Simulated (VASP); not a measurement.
# Adsorption of C2H2 on the (0 0 1) face of PtSe2, part 2 of 3

Wanted: the adsorption energy and geometry of C2H2 on the (0 0 1) face of PtSe2. The molecule starts over a hollow site, flat. The start is a cell from a database of measured crystal structures.

VASP 6.6.1, plane waves and PAW; the level of theory is named at each step.

So far. Step 4 (The free molecule): The run ended after 6 ionic steps, 0.010 eV below its first step, once the forces on the free atoms met EDIFFG = -0.03. Step 4 (The free molecule): Energy at zero smearing: -23.24135 eV.

The database entry behind the starting cell has ideal inner coordinates that were not refined, so it need not match the best structure at ambient conditions.

### Step 5. Relaxing the adsorbed molecule

This step: PBEsol; plane waves and PAW (Se, Pt, C, H) (VASP 6.6.1).

System of this step: HPt2CSe4. The cell holds 16 atoms: 8 Se, 4 Pt, 2 C and 2 H. Its edges and angles: a = 7.448 Å, b = 7.448 Å, c = 20.531 Å, α = 90.0°, β = 90.0°, γ = 120.0°. It derives from PtSe2. C2H2 (flat) over a hollow site of the (0 0 1) slab of PtSe2, cut from the database cell. Vacuum lies along c.

The molecule is set on the slab as cut, not on the relaxed one, and relaxes with the free layers. ISYM = 0 lifts the symmetry, but a start on a mirror plane can still stay on it.

INCAR

```
SYSTEM = HPt2CSe4
PREC = Normal
ENCUT = 400
EDIFF = 1E-05
NELM = 120
ISMEAR = 0
SIGMA = 0.05
LREAL = Auto
ALGO = Fast
GGA = PS
NBANDS = 65
LASPH = .TRUE.
LORBIT = 11
LWAVE = .FALSE.
LCHARG = .FALSE.
NCORE = 4
IBRION = 2
NSW = 70
ISIF = 2
EDIFFG = -0.05
POTIM = 0.4
MAXMIX = 40
IDIPOL = 3
LDIPOL = .TRUE.
DIPOL = 0.5 0.5 0.492
ISYM = 0
```

POSCAR

```
HPt2CSe4
1.0
    7.4480012092      0.0000000000      0.0000000000
   -3.7240006046      6.4501582546      0.0000000000
    0.0000000000      0.0000000000     20.5310000000
Se Pt C H
8 4 2 2
Selective dynamics
Direct
    0.3333333300      0.1666666700      0.3920900100  F F F
    0.3333333300      0.6666666700      0.3920900100  F F F
    0.8333333300      0.1666666700      0.3920900100  F F F
    0.8333333300      0.6666666700      0.3920900100  F F F
    0.1666666700      0.3333333300      0.5153670100  T T T
    0.1666666700      0.8333333300      0.5153670100  T T T
    0.6666666700      0.3333333300      0.5153670100  T T T
    0.6666666700      0.8333333300      0.5153670100  T T T
    0.0000000000      0.0000000000      0.4537285100  T T T
    0.0000000000      0.5000000000      0.4537285100  T T T
    0.5000000000      0.0000000000      0.4537285100  T T T
    0.5000000000      0.5000000000      0.4537285100  T T T
    0.8333333300      0.6666666700      0.6079099900  T T T
    0.8860626100      0.5377748200      0.6079099900  T T T
    0.7870251100      0.7798473500      0.6079099900  T T T
    0.9323708400      0.4245941400      0.6079099900  T T T
```

KPOINTS

```
Automatic mesh
0
Gamma
3 3 1
0 0 0
```

PAW data sets: Se, Pt, C and H (PBE family, release 64).

On the command line:

```
$ mpirun -np 4 vasp_std
```

It took 12 min on 4 MPI ranks of Intel Xeon 6975P-C (Granite Rapids), shared host; peak memory 0.88 GiB.

Relaxation path (22 of 70):

```
step  energy less that of the first step (eV)  largest force (eV/Å)
   1                                   0.0000                1.4249
   4                                  -0.1821                5.4196
   8                                  -0.4018                0.6852
  11                                  -0.4696                3.1619
  14                                  -0.5173                2.3936
  17                                  -0.6046                0.8557
  21                                  -0.7288                1.3428
  24                                  -0.7775                0.6851
  27                                  -0.7942                0.6403
  31                                  -0.8533                1.5051
  34                                  -0.9089                0.5329
  37                                  -0.9282                0.7936
  40                                  -0.9391                0.6951
  44                                  -0.9481                0.3665
  47                                  -0.9520                0.1767
  50                                  -0.9547                0.3107
  54                                  -0.9557                0.1166
  57                                  -0.9563                0.1438
  60                                  -0.9572                0.1897
  63                                  -0.9581                0.2230
  67                                  -0.9589                0.2193
  70                                  -0.9606                0.1690
```

The atoms that moved most (Å):

```
atom      dx      dy     dz  length
 H15   0.044   0.073  1.064   1.068
 C13   0.091   0.108  1.033   1.043
 C14   0.133   0.153  0.974   0.995
 H16   0.190   0.191  0.920   0.958
 Se6   0.013   0.008  0.024   0.028
 Se5  -0.004  -0.001  0.027   0.028
 Se7   0.000  -0.017  0.021   0.027
 Se8  -0.006   0.006  0.023   0.025
```

Final coordinates:

```
Se Pt C H
1.0
     7.44800    0.00000    0.00000
    -3.72400    6.45016    0.00000
     0.00000    0.00000   20.53100
Se Pt C H
8 4 2 2
Direct
  0.33333 0.16667 0.39209
  0.33333 0.66667 0.39209
  0.83333 0.16667 0.39209
  0.83333 0.66667 0.39209
  0.16609 0.33312 0.51670
  0.16902 0.83454 0.51652
  0.66525 0.33064 0.51638
  0.66633 0.83427 0.51650
  0.00019 0.99991 0.45435
  0.99982 0.49995 0.45438
  0.49995 0.99994 0.45363
  0.50007 0.49982 0.45449
  0.85401 0.68348 0.65823
  0.91573 0.56147 0.65536
  0.79857 0.79120 0.65975
  0.97267 0.45417 0.65270
```

The run used up its steps with a largest force of 0.17 eV/Å at its last finished step, so it is continued.

### Step 6. Going on with the relaxation

The relaxation goes on from its last finished geometry.

Changes to INCAR since step 5:

```diff
@@ -20,3 +20,3 @@
 EDIFFG = -0.05
-POTIM = 0.4
+POTIM = 0.25
 MAXMIX = 40
```

POSCAR

```
HPt2CSe4
1.0
    7.4480012092      0.0000000000      0.0000000000
   -3.7240006046      6.4501582546      0.0000000000
    0.0000000000      0.0000000000     20.5310000000
Se Pt C H
8 4 2 2
Selective dynamics
Direct
    0.3333333300      0.1666666700      0.3920900100  F F F
    0.3333333300      0.6666666700      0.3920900100  F F F
    0.8333333300      0.1666666700      0.3920900100  F F F
    0.8333333300      0.6666666700      0.3920900100  F F F
    0.1660908829      0.3331217797      0.5166961762  T T T
    0.1690188619      0.8345427474      0.5165222501  T T T
    0.6652549038      0.3306380073      0.5163798691  T T T
    0.6663281621      0.8342676646      0.5165017156  T T T
    0.0001944887      0.9999144763      0.4543493776  T T T
    0.9998235263      0.4999456947      0.4543784247  T T T
    0.4999525589      0.9999409719      0.4536253888  T T T
    0.5000712185      0.4998204456      0.4544913353  T T T
    0.8540098680      0.6834781369      0.6582326925  T T T
    0.9157253811      0.5614689854      0.6553607267  T T T
    0.7985722021      0.7911979171      0.6597474705  T T T
    0.9726740765      0.4541696247      0.6527009742  T T T
```

KPOINTS is that of step 5.

On the command line:

```
$ mpirun -np 4 vasp_std
```

Elapsed: 9.5 min, on 4 MPI ranks; peak memory 0.94 GiB.

The steps of the relaxation (22 of 70):

```
step  energy less that of the first step (eV)  largest force (eV/Å)
   1                                   0.0000                0.1691
   4                                  -0.0002                0.4479
   8                                  -0.0012                0.1167
  11                                  -0.0018                0.5052
  14                                  -0.0026                0.3708
  17                                  -0.0029                0.2069
  21                                  -0.0039                0.0772
  24                                  -0.0045                0.0808
  27                                  -0.0047                0.0854
  31                                  -0.0057                0.1178
  34                                  -0.0060                0.1026
  37                                  -0.0066                0.1762
  40                                  -0.0078                0.3137
  44                                  -0.0096                0.2628
  47                                  -0.0104                0.4348
  50                                  -0.0120                0.2182
  54                                  -0.0130                0.1958
  57                                  -0.0135                0.2106
  60                                  -0.0131                0.4306
  63                                  -0.0149                0.3034
  67                                  -0.0167                0.1920
  70                                  -0.0181                0.1141
```

The atoms that moved most (Å):

```
atom      dx      dy     dz  length
 H15  -0.041  -0.014  0.222   0.226
 C13  -0.023   0.002  0.224   0.225
 C14  -0.002   0.027  0.209   0.210
 H16   0.005   0.041  0.167   0.172
 Se7   0.002   0.007  0.013   0.015
 Se6  -0.007  -0.002  0.012   0.014
 Se8  -0.005  -0.001  0.012   0.013
Pt11  -0.002   0.002  0.010   0.011
```

The relaxed structure:

```cif
data_structure
_symmetry_space_group_name_H-M 'P 1'
_symmetry_Int_Tables_number 1
_cell_length_a 7.4480
_cell_length_b 7.4480
_cell_length_c 20.5310
_cell_angle_alpha 90.000
_cell_angle_beta 90.000
_cell_angle_gamma 120.000
_cell_volume 986.33
loop_
_atom_site_label
_atom_site_type_symbol
_atom_site_fract_x
_atom_site_fract_y
_atom_site_fract_z
_atom_site_occupancy
Se1 Se 0.33333 0.16667 0.39209 1
Se2 Se 0.33333 0.66667 0.39209 1
Se3 Se 0.83333 0.16667 0.39209 1
Se4 Se 0.83333 0.66667 0.39209 1
Se5 Se 0.16679 0.33315 0.51677 1
Se6 Se 0.16794 0.83430 0.51709 1
Se7 Se 0.66614 0.33175 0.51703 1
Se8 Se 0.66550 0.83405 0.51708 1
Pt9 Pt 0.99969 0.99972 0.45468 1
Pt10 Pt 0.00007 0.50023 0.45463 1
Pt11 Pt 0.49978 0.00018 0.45413 1
Pt12 Pt 0.50028 0.50008 0.45471 1
C13 C 0.85106 0.68380 0.66915 1
C14 C 0.91754 0.56570 0.66552 1
H15 H 0.79197 0.78898 0.67055 1
H16 H 0.97660 0.46057 0.66084 1
```

The run used up its steps with a largest force of 0.11 eV/Å at its last finished step, short of the threshold. The session accepts it under a looser, picked bar, without proof that a minimum is near.

### Step 7. Potential and states with the molecule

A static run like the clean slab's shows how the vacuum level shifts, by charge transfer, by any dipole of the adsorbate and by the slab's own rearrangement.

INCAR

```
SYSTEM = HPt2CSe4
PREC = Normal
ENCUT = 400
EDIFF = 1E-06
NELM = 120
ISMEAR = 0
SIGMA = 0.05
LREAL = Auto
ALGO = Fast
GGA = PS
NBANDS = 85
LASPH = .TRUE.
LORBIT = 11
LWAVE = .FALSE.
LCHARG = .TRUE.
NCORE = 4
IDIPOL = 3
LDIPOL = .TRUE.
DIPOL = 0.5 0.5 0.508
LVHAR = .TRUE.
LVACPOTAV = .TRUE.
NEDOS = 1500
```

POSCAR

```
HPt2CSe4
1.0
    7.4480012092      0.0000000000      0.0000000000
   -3.7240006046      6.4501582546      0.0000000000
    0.0000000000      0.0000000000     20.5310000000
Se Pt C H
8 4 2 2
Direct
    0.3333333300      0.1666666700      0.3920900100
    0.3333333300      0.6666666700      0.3920900100
    0.8333333300      0.1666666700      0.3920900100
    0.8333333300      0.6666666700      0.3920900100
    0.1667863695      0.3331531322      0.5167665031
    0.1679406939      0.8342972203      0.5170851596
    0.6661406877      0.3317490955      0.5170313098
    0.6654974317      0.8340463384      0.5170750303
    0.9996920859      0.9997226996      0.4546769668
    0.0000703351      0.5002285601      0.4546311253
    0.4997789107      0.0001804852      0.4541320645
    0.5002834494      0.5000779441      0.4547119470
    0.8510589045      0.6837983786      0.6691515715
    0.9175433767      0.5657045488      0.6655207716
    0.7919666333      0.7889759414      0.6705504260
    0.9766002214      0.4605744275      0.6608358673
```

KPOINTS is that of step 6.

On the command line:

```
$ mpirun -np 4 vasp_std
```

Elapsed: 61 s, on 4 MPI ranks; peak memory 0.83 GiB.

Numbers from this step:

```
electronic cycles                                 : 25
electrons                                         : 98
free energy (TOTEN)                               : -86.3693 eV
Fermi energy                                      : -2.515 eV
dipole moment                                     : 0, 0, -0.02340 e·Å
vacuum levels                                     : 2.889, 2.977 eV
ionisation potentials of the upper and lower face : 5.631, 5.719 eV
electron affinities of the upper and lower face   : 4.006, 4.095 eV
gap on the k-mesh                                 : 1.625 eV
least direct gap on the k-mesh                    : 1.730 eV
```

The density of states has structure finer than the step of the table below, so its rows give means over 1 eV, whole bins alone (the curve runs from -12.0 to 9.53 eV). Peaks (eV: height): total -5.0: 32.9, -2.4: 55.3, -1.4: 34.6, 1.8: 46.3; Se s -4.7: 0.913, -3.6: 0.991, 1.8: 1.16, 6.1: 0.683; Se p -1.4: 10.7, -0.2: 13.2, 1.8: 14.4, 2.6: 9.05; Pt s -5.8: 3.88, -2.4: 2.79, 5.6: 3.89, 6.2: 2.19; Pt p -1.4: 2.24, -0.9: 1.83, -0.7: 1.83, 6.1: 1.69.

Means over bins of 0.085 eV. The density of states by energy, zero at the valence-band top; means over each step; 7 of 9 lines; values in states/eV/cell:

```
energy (eV)   total     Se s     Se p     Pt s     Pt p     Pt d      C s
        -10       0        0        0        0        0        0        0
         -9   0.770   1.5e-4   3.0e-4   3.2e-5   2.8e-5   1.5e-4    0.200
         -8    1.23   2.5e-4   4.9e-4   4.5e-5   4.9e-5   2.5e-4    0.319
         -7    1.98   2.6e-4  0.00346  0.00107   1.2e-4  0.00227   2.6e-5
         -6    4.53   0.0949     1.16    0.775   0.0317    0.940   2.0e-4
         -5    16.1    0.254     3.71    0.467    0.265     7.68  0.00116
         -4    13.8    0.253     3.03    0.348    0.454     6.25  0.00109
         -3    5.52   0.0373    0.551   0.0426   0.0766     3.96   3.0e-5
         -2    16.7    0.209     2.06    0.577    0.411     7.55   5.2e-4
         -1    13.1    0.120     4.36   0.0465    0.899     4.08   8.8e-4
          0    6.14  0.00918     3.00  0.00171    0.352    0.872  0.00165
          1  0.0415  0.00182   0.0110   6.1e-6  0.00106   0.0135   6.2e-6
          2    12.2    0.332     3.88   0.0170   0.0752     3.97  0.00287
          3    3.80  0.00179     1.65   1.9e-4  0.00792     1.15   1.2e-5
          4   0.241   0.0124  0.00979   0.0352   6.7e-5  0.00939   3.8e-4
          5    7.92    0.145    0.274    0.501    0.138    0.107   0.0379
          6    13.0    0.276     1.05     1.30    0.420    0.221   0.0676
          7    12.6    0.285    0.550    0.266    0.378    0.160   0.0940
          8    15.1    0.186    0.633   0.0584    0.895    0.253   0.0763
          9    7.16   0.0736    0.238   0.0358    0.221    0.150   0.0360
```

Zero at the Fermi level. Table of planar average of the electrostatic potential by height:

```
height (Å)  planar average of the electrostatic potential (eV)
       0.0                                                5.43
       0.5                                                5.49
       1.0                                                5.49
       1.5                                                5.49
       2.0                                                5.49
       2.5                                                5.49
       3.0                                                5.49
       3.5                                                5.49
       4.0                                                5.49
       4.5                                                5.49
       5.0                                                5.49
       5.5                                                5.47
       6.0                                                5.38
       6.5                                                5.03
       7.0                                                3.55
       7.5                                               -2.97
       8.0                                               -7.17
       8.5                                               -8.71
       9.0                                               -10.0
       9.5                                               -10.9
      10.0                                               -9.02
      10.5                                               -7.60
      11.0                                               -5.24
      11.5                                                2.36
      12.0                                                4.70
      12.5                                                5.08
      13.0                                                4.39
      13.5                                                1.85
      14.0                                                2.28
      14.5                                                4.69
      15.0                                                5.26
      15.5                                                5.37
      16.0                                                5.40
      16.5                                                5.40
      17.0                                                5.41
      17.5                                                5.41
      18.0                                                5.41
      18.5                                                5.41
      19.0                                                5.41
      19.5                                                5.41
      20.0                                                5.41
```

Density of states in the PAW spheres, an atom over height of the layer and energy from the Fermi level.

Ten even steps from '0' (0.00 states/eV) to '9' (3.01 states/eV), each cell a mean:
```
000000
000000
222000
131000
131000
131000
010040
191020
080000
030000
040000
292000
030000
020000
292000
171000
010000
010000
000000
000232
000000
000000
```
Columns: height of the layer (Å) from 8 to 13.8 (not evenly spaced); rows upwards: energy from the Fermi level (eV) from -7.9 to 0.5.

Force by atom:

```
atom  x (eV/Å)  y (eV/Å)  z (eV/Å)    size
 Se1   -0.0418    0.0212    0.0099  0.0480
 Se2   -0.0015   -0.0509   -0.0264  0.0574
 Se3    0.0379    0.0365   -0.0344  0.0628
 Se4   -0.0038   -0.0010    0.0619  0.0620
 Se5   -0.0221    0.0030    0.0242  0.0329
 Se6    0.0200   -0.0017   -0.0275  0.0341
 Se7   -0.0122    0.0012   -0.0255  0.0283
 Se8    0.0251    0.0029   -0.0325  0.0411
 Pt9    0.0133    0.0057   -0.0141  0.0202
Pt10   -0.0041   -0.0081    0.0002  0.0091
Pt11   -0.0041   -0.0043   -0.0132  0.0145
Pt12   -0.0003   -0.0077   -0.0066  0.0102
 C13    0.0378   -0.0225   -0.0149  0.0464
 C14    0.0371   -0.0473   -0.0304  0.0673
 H15   -0.0410    0.0233    0.0636  0.0792
 H16   -0.0401    0.0495    0.0657  0.0916
```

[end of part 2 of 3]

[Lines on the potential files, build, host, timing and source positions are cut from VASP's logs without a mark.]

[Logs are printed without paths, hosts, clocks, repeated set-up lines and the standing remarks that a program may print on its own settings, such as how far it seeks lower states.]

[Hosts, paths, dates, database ids (printed as entryN), source tags and the programs' standing remarks are cut or masked in the printed files.]

[Runs that stopped without an error message from VASP are left out.]

[In band tables of VASP the shares of atoms and orbitals are scaled to a sum of 1 inside the atoms' spheres.]
